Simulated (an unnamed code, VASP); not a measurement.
# Cross-check of Cs3GaSe3 (P2_1/c) between VASP and the unnamed code

Aim: how closely do two programs agree when they are given the same cell, functional and k mesh? Of the first pair: The structure shown is the start of the unnamed-code relaxation below; VASP solves that cell, so the two are compared at the walk's first step.

Program: the unnamed code. Level of theory: plane waves, with VASP 6.6.1 beside it; LDA. Results are calculated unless marked as measured.

## (1) Set-up

It takes space group P2_1/c (No. 14, monoclinic). The conventional cell has a = 8.622 Å, b = 13.864 Å, c = 11.282 Å, α = 90.00°, β = 126.52°, γ = 90.00°. Nearest to Cs lie 6 Se at 3.59 to 4.25 Å and 1 Ga at 4.17 Å and 3 Cs at 4.21 to 4.31 Å. Nearest to Cs lie 7 Se at 3.54 to 4.25 Å and 1 Ga at 3.73 Å and 3 Cs at 4.21 to 4.31 Å. Nearest to Cs lie 6 Se at 3.48 to 4.30 Å and 2 Ga at 4.01 to 4.04 Å and 3 Cs at 4.25 to 4.26 Å. Nearest to Ga lie 4 Se at 2.39 to 2.51 Å. Nearest to Se lie 2 Ga at 2.47 to 2.51 Å and 5 Cs at 3.54 to 4.30 Å. Se has 1 Ga at 2.41 Å and 7 Cs at 3.48 to 4.25 Å nearest. Farther neighbours and most contacts between anions are not listed.

## (2) the unnamed code: relaxation, LDA

The unnamed code runs on its default PAW (the set named soft_2) files.

The two programs are compared at the cell with which this relaxation starts, whose forces are those of its first step.

Input file input.yaml:

```yaml
crystal:
  lattice:
    - [8.6217629, 0.0, 0.0]
    - [0.0, 13.8643752, 0.0]
    - [-6.7148648, 0.0, 9.0666909]
  atoms:
    - { symbol: Cs, position: [0.64537549, 0.92259169, 0.38613839] }
    - { symbol: Cs, position: [0.35462451, 0.42259169, 0.11386161] }
    - { symbol: Cs, position: [0.35462451, 0.07740831, 0.61386161] }
    - { symbol: Cs, position: [0.64537549, 0.57740831, 0.88613839] }
    - { symbol: Cs, position: [0.86965783, 0.19311676, 0.58604187] }
    - { symbol: Cs, position: [0.13034217, 0.69311676, 0.91395813] }
    - { symbol: Cs, position: [0.13034217, 0.80688324, 0.41395813] }
    - { symbol: Cs, position: [0.86965783, 0.30688324, 0.08604187] }
    - { symbol: Cs, position: [0.62156508, 0.62866256, 0.48561421] }
    - { symbol: Cs, position: [0.37843492, 0.12866256, 0.01438579] }
    - { symbol: Cs, position: [0.37843492, 0.37133744, 0.51438579] }
    - { symbol: Cs, position: [0.62156508, 0.87133744, 0.98561421] }
    - { symbol: Ga, position: [0.93215413, 0.94292235, 0.84047696] }
    - { symbol: Ga, position: [0.06784587, 0.44292235, 0.65952304] }
    - { symbol: Ga, position: [0.06784587, 0.05707765, 0.15952304] }
    - { symbol: Ga, position: [0.93215413, 0.55707765, 0.34047696] }
    - { symbol: Se, position: [0.86425686, 0.39580659, 0.39265995] }
    - { symbol: Se, position: [0.13574314, 0.89580659, 0.10734005] }
    - { symbol: Se, position: [0.13574314, 0.60419341, 0.60734005] }
    - { symbol: Se, position: [0.86425686, 0.10419341, 0.89265995] }
    - { symbol: Se, position: [0.65450149, 0.66032024, 0.19563236] }
    - { symbol: Se, position: [0.34549851, 0.16032024, 0.30436764] }
    - { symbol: Se, position: [0.34549851, 0.33967976, 0.80436764] }
    - { symbol: Se, position: [0.65450149, 0.83967976, 0.69563236] }
    - { symbol: Se, position: [0.11090761, 0.55429157, 0.24064399] }
    - { symbol: Se, position: [0.88909239, 0.05429157, 0.25935601] }
    - { symbol: Se, position: [0.88909239, 0.44570843, 0.75935601] }
    - { symbol: Se, position: [0.11090761, 0.94570843, 0.74064399] }
basis:
  ecutwfc: 420
  xc_grid: 2
hamiltonian:
  xc: lda
kpoints:
  mp_grid: { grid: [4, 2, 3] }
scf:
  occupations: { method: fermi_dirac, width: 0.01 }
  max_iter: 150
output:
  forces: true
  stress: true
relax:
  f_tol: 0.01
  max_steps: 60
  cell: {}
checkpoint:
  write: "../lda.run"
  compress: false
  write_wavefunctions: false
  write_every: 100000
```

On the command line:

```console
> dft run input.yaml --threads 4 --pin off --max-ram 5652MiB --backend cpu --events-out ev --progress --plain --runs-dir out
```

Numbers of over 12 decimals in the logs are rounded to 6 here.

What it wrote:

```text
Engine: dft, aarch64-unknown-linux-gnu
Pseudopotentials: kind: paw
Pseudopotential: Cs, paw, valence charge 9, recommended cutoff 420 eV (normal), Cs.paw
Pseudopotential: Ga, paw, valence charge 13, recommended cutoff 420 eV (normal), Ga.paw
Pseudopotential: Se, paw, valence charge 16, recommended cutoff 420 eV (normal), Se.paw
Functional definition: SPW92
  exchange = slater_x
  correlation = pw_c
Crystal: 28 atoms, lattice volume = 1083.790 Å³
Basis set: ecut = 420 eV, 21171 PW (Γ), exchange–correlation on 120×192×160 points (8 copies of the dense FFT grid, shifted against one another)
Bands: 212, of which v1, the nominal top of the filled ones, is band 176 counted from 1 (175 counted from 0)
Symmetry: 4 space group operations
Space group: P21/c (ITA 14), of the structure as read, at distance tolerance 1.0e-4 Å
k-points: 14 of 24
Non-local potential: Cs, projectors of the file, l = 0: 3, l = 1: 2, l = 2: 2, l = 3: 2
Non-local potential: Ga, projectors of the file, l = 0: 2, l = 1: 2, l = 2: 3, l = 3: 1
Non-local potential: Se, projectors of the file, l = 0: 2, l = 1: 2, l = 2: 3, l = 3: 1
PAW form: soft (Blöchl's): semilocal exchange-correlation on the pseudo side does not see the compensation charge
PAW frozen core: Cs, regenerated for the run's functional, and the local potential with it (the file was generated under x = pbe(κ = 0.804, μ = 0.219515), c = pbe(β = 0.066725))
PAW frozen core: Ga, regenerated for the run's functional, and the local potential with it (the file was generated under x = pbe(κ = 0.804, μ = 0.219515), c = pbe(β = 0.066725))
PAW frozen core: Se, regenerated for the run's functional, and the local potential with it (the file was generated under x = pbe(κ = 0.804, μ = 0.219515), c = pbe(β = 0.066725))
PAW one-centre angular grid: Cs, 194 points (default); XC on 64 Gauss nodes
PAW one-centre angular grid: Ga, 590 points (default); XC on 64 Gauss nodes
PAW one-centre angular grid: Se, 590 points (default); XC on 64 Gauss nodes
Initial density: superposition of atomic densities (neutral atoms: chi_scale 0, normalization atom), corrected by the library's trained network
Initial wavefunctions: pseudopotential atomic-orbital guess
Functional: x = slater, c = lda
SCF iter   1: F=—  HF=-145516.490221 eV  |F-HF|=—  |Δ(HF+E_count)|=         —  Δρ=3.90e-3  dr2=1.25e-1  ethr=1.77e-3  ⟨swp⟩=6.6  Hψ=11917  notcnv=0  defer=203
preconditioner: auto → Resta (q_TF=auto, 2.262 Å⁻¹)  ε∞=3.0  [insulator: Δε(μ)=1.887 eV  Ē_g=11.492 eV  σ=0.010 eV  W_gap=1.00  n_scr=200 (ndim 8)  ℏωp=16.3 eV  f_vac=0.111  D(μ)=0.00/eV (n_scr^D=0)  ε∞_Penn≈3.0]
SCF iter   2: F=—  HF=-145516.452249 eV  |F-HF|=—  |Δ(HF+E_count)|=   3.80e-2  Δρ=2.10e-3  dr2=3.17e-2  ethr=3.55e-5  ⟨swp⟩=2.1  Hψ=5098  notcnv=0  defer=446
SCF iter   3: F=—  HF=-145516.447566 eV  |F-HF|=—  |Δ(HF+E_count)|=   4.68e-3  Δρ=4.48e-4  dr2=2.70e-3  ethr=9.00e-6  ⟨swp⟩=2.9  Hψ=4724  notcnv=0  defer=446
SCF iter   4: F=—  HF=-145516.447107 eV  |F-HF|=—  |Δ(HF+E_count)|=   4.59e-4  Δρ=1.27e-4  dr2=2.11e-4  ethr=7.68e-7  ⟨swp⟩=2.0  Hψ=4986  notcnv=0  defer=446
SCF iter   5: F=—  HF=-145516.447141 eV  |F-HF|=—  |Δ(HF+E_count)|=   3.42e-5  Δρ=4.43e-5  dr2=3.85e-5  ethr=5.99e-8  ⟨swp⟩=2.0  Hψ=4706  notcnv=0  defer=446
SCF iter   6: F=—  HF=-145516.447372 eV  |F-HF|=—  |Δ(HF+E_count)|=   2.31e-4  Δρ=2.25e-5  dr2=5.27e-6  ethr=1.09e-8  ⟨swp⟩=2.0  Hψ=3978  notcnv=0  defer=446
SCF iter   7: F=—  HF=-145516.447373 eV  |F-HF|=—  |Δ(HF+E_count)|=   6.87e-7  Δρ=6.98e-6  dr2=6.64e-7  ethr=1.50e-9  ⟨swp⟩=2.0  Hψ=3978  notcnv=0  defer=446
SCF iter   8: F=-145516.447374 eV  HF=-145516.447374 eV  |F-HF|=3.01e-8  |Δ(HF+E_count)|=   5.11e-7  Δρ=1.67e-6  dr2=4.96e-8  ethr=2.84e-11  ⟨swp⟩=5.0  Hψ=10239  notcnv=0
SCF 1 converged in 8 iterations: F = -145516.447374 eV  dr2 = 4.96e-8
  greatest PAW one-centre occupation: 1.000 electrons in one spin orbital (limit 2), on the Se atom at site 19 (counted from 0), in its partial waves of l = 2
relax step   1: F+E_penalty+E_count = -145516.44737359 eV  Δ(F+E_penalty+E_count) = +0.000e0 eV  max|allowed force component| = 1.124e-1 eV/Å  Δτ_max = 0.0000 Å  P = -1.856 GPa  Ω = 1083.790 Å³  (8 SCF iters, dr2 threshold 1.00e-7 eV, accepted)
[...]
relax step   7: F+E_penalty+E_count = -145517.12625960 eV  Δ(F+E_penalty+E_count) = -2.575e-3 eV  max|allowed force component| = 5.715e-3 eV/Å  Δτ_max = 0.0157 Å  P = +0.002 GPa  Ω = 966.908 Å³  energy of the carried Pulay correction = +8.271e-3 eV  (7 SCF iters, dr2 threshold 1.17e-7 eV, accepted)
[...]
relax step   8: F+E_penalty+E_count = -145517.11859147 eV  Δ(F+E_penalty+E_count) = +7.668e-3 eV  max|allowed force component| = 5.702e-3 eV/Å  Δτ_max = 0.0000 Å  P = +0.001 GPa  Ω = 966.908 Å³  stress off target by 5.33e-3 GPa  SCF on the basis re-selected at this cell (its energy is not comparable with the rows above)  (7 SCF iters)
basis re-selected at this cell: Δ(F+E_penalty+E_count) = +7.668e-3 eV, ΔP = -0.002 GPa vs the last step (what re-selecting the basis moved, of the pressure what is left beyond the Pulay correction that the steps carried, after the strain that the cell walked since its last selection, with what the two solves' SCF thresholds leave and, on support functions, any second-order correction that the steps lacked; it is no measure of the basis error at this ecutwfc). The dense FFT grid was sized anew with the basis: this SCF ran on 60×90×75 points, the steps before it on 60×96×80, so part of this shift can come from that change (see relax.cell in the input reference). [rest of the remark cut]
SCF converged after 7 iterations
Free energy (F): -145517.118591 eV
Harris-Foulkes:  -145517.118591 eV  (|F-HF|=2.91e-11)
Internal energy: -145517.118591 eV  (E = F + TS)
E sigma→0 (E₀):  -145517.118591 eV
Fermi energy:    6.632564 eV
--- Per-component energies (eV) ---
  E_band       = -5587.859306
  E_kinetic    = 3632.141888
  E_local      = -51288.752835  (includes V_loc(G=0)·N_el)
  E_nonlocal   = -4971.217880
  E_hartree    = 24688.082379
  E_xc         = -3609.627958
  E_vxc        = -2959.004528  (∫ρ·V_xc dr)
  E_paw        = -88413.420139  (= ΣΔE_a)
  E_vpaw       = 622.816745  (= ΣTr[D̂ρ^β])
  E_aug_tail   = -0.007715  (compensation charges beyond the density's cutoff)
  E_ewald      = -25591.085273
  E_core_change = 36.768942  (= ΣΔE_core)
  E_smearing   = -0.000000  (= −TS)
  E_closure    = 0.000000  (closes the sum)
  Σ components = -145517.118591   (vs F -145517.118591, Δ=0.00e0)
--- Forces (eV/Å), atoms counted from 1 ---
  atom   1  Cs    -0.00331012    -0.00326975    -0.00045505
  atom   2  Cs     0.00331012    -0.00326975     0.00045505
  atom   3  Cs     0.00331012     0.00326975     0.00045505
  atom   4  Cs    -0.00331012     0.00326975    -0.00045505
  atom   5  Cs    -0.00092961     0.00402000     0.00193247
  atom   6  Cs     0.00092961     0.00402000    -0.00193247
  atom   7  Cs     0.00092961    -0.00402000    -0.00193247
  atom   8  Cs    -0.00092961    -0.00402000     0.00193247
  atom   9  Cs    -0.00034264    -0.00085100    -0.00025316
  atom  10  Cs     0.00034264    -0.00085100     0.00025316
  atom  11  Cs     0.00034264     0.00085100     0.00025316
  atom  12  Cs    -0.00034264     0.00085100    -0.00025316
  atom  13  Ga    -0.00333300     0.00570185     0.00456201
  atom  14  Ga     0.00333300     0.00570185    -0.00456201
  atom  15  Ga     0.00333300    -0.00570185    -0.00456201
  atom  16  Ga    -0.00333300    -0.00570185     0.00456201
  atom  17  Se    -0.00182862    -0.00028928     0.00281458
  atom  18  Se     0.00182862    -0.00028928    -0.00281458
  atom  19  Se     0.00182862     0.00028928    -0.00281458
  atom  20  Se    -0.00182862     0.00028928     0.00281458
  atom  21  Se    -0.00125473     0.00257880    -0.00360017
  atom  22  Se     0.00125473     0.00257880     0.00360017
  atom  23  Se     0.00125473    -0.00257880     0.00360017
  atom  24  Se    -0.00125473    -0.00257880    -0.00360017
  atom  25  Se     0.00136099     0.00143236     0.00043364
  atom  26  Se    -0.00136099     0.00143236    -0.00043364
  atom  27  Se    -0.00136099    -0.00143236    -0.00043364
  atom  28  Se     0.00136099    -0.00143236     0.00043364
  max |Σ_I F_I| component: 1.73e-18 eV/Å
--- Stress (GPa, compression-positive) ---
       -0.002095       0.000000       0.001973
        0.000000       0.005327      -0.000000
        0.001973      -0.000000      -0.000671
  P = ⅓ Tr σ = 0.0009 GPa (0.009 kbar)
--- Relaxed structure (7 steps of the walk, 6 accepted, 1 SCFs on fresh bases) ---
  F+E_penalty+E_count = -145517.11859147 eV   max|allowed force component| = 5.702e-3 eV/Å   (the final SCF, on the basis selected at the relaxed cell)
  cell:  # Å, volume = 966.9077 Å³
    - [8.308247, 0, 0.041598]
    - [0, 13.233868, 0]
    - [-6.426946, 0, 8.761869]
  atoms:
    - { symbol: Cs, position: [0.642478, 0.918917, 0.382921] }
    - { symbol: Cs, position: [0.357522, 0.418917, 0.117079] }
    - { symbol: Cs, position: [0.357522, 0.081083, 0.617079] }
    - { symbol: Cs, position: [0.642478, 0.581083, 0.882921] }
    - { symbol: Cs, position: [0.874166, 0.187632, 0.584559] }
    - { symbol: Cs, position: [0.125834, 0.687632, 0.915441] }
    - { symbol: Cs, position: [0.125834, 0.812368, 0.415441] }
    - { symbol: Cs, position: [0.874166, 0.312368, 0.084559] }
    - { symbol: Cs, position: [0.621956, 0.625826, 0.489480] }
    - { symbol: Cs, position: [0.378044, 0.125826, 0.010520] }
    - { symbol: Cs, position: [0.378044, 0.374174, 0.510520] }
    - { symbol: Cs, position: [0.621956, 0.874174, 0.989480] }
    - { symbol: Ga, position: [0.929257, 0.940754, 0.837345] }
    - { symbol: Ga, position: [0.070743, 0.440754, 0.662655] }
    - { symbol: Ga, position: [0.070743, 0.059246, 0.162655] }
    - { symbol: Ga, position: [0.929257, 0.559246, 0.337345] }
    - { symbol: Se, position: [0.863970, 0.391507, 0.391002] }
    - { symbol: Se, position: [0.136030, 0.891507, 0.108998] }
    - { symbol: Se, position: [0.136030, 0.608493, 0.608998] }
    - { symbol: Se, position: [0.863970, 0.108493, 0.891002] }
    - { symbol: Se, position: [0.642020, 0.663167, 0.191767] }
    - { symbol: Se, position: [0.357980, 0.163167, 0.308233] }
    - { symbol: Se, position: [0.357980, 0.336833, 0.808233] }
    - { symbol: Se, position: [0.642020, 0.836833, 0.691767] }
    - { symbol: Se, position: [0.112183, 0.560221, 0.233785] }
    - { symbol: Se, position: [0.887817, 0.060221, 0.266215] }
    - { symbol: Se, position: [0.887817, 0.439779, 0.766215] }
    - { symbol: Se, position: [0.112183, 0.939779, 0.733785] }
```

Wall time 10 min (4 threads of Arm Neoverse V2, shared host).

(Part 1 of 3 ends here.)

[Lines on the potential files, build, host, timing and source positions are cut from VASP's logs without a mark.]

[Logs are printed without paths, hosts, clocks, repeated set-up lines and the standing remarks that a program may print on its own settings, such as how far it seeks lower states.]

[Hosts, paths, dates, database ids (printed as entryN), source tags and the programs' standing remarks are cut or masked in the printed files.]

[VASP runs that did not converge can be left out without a line of their own.]
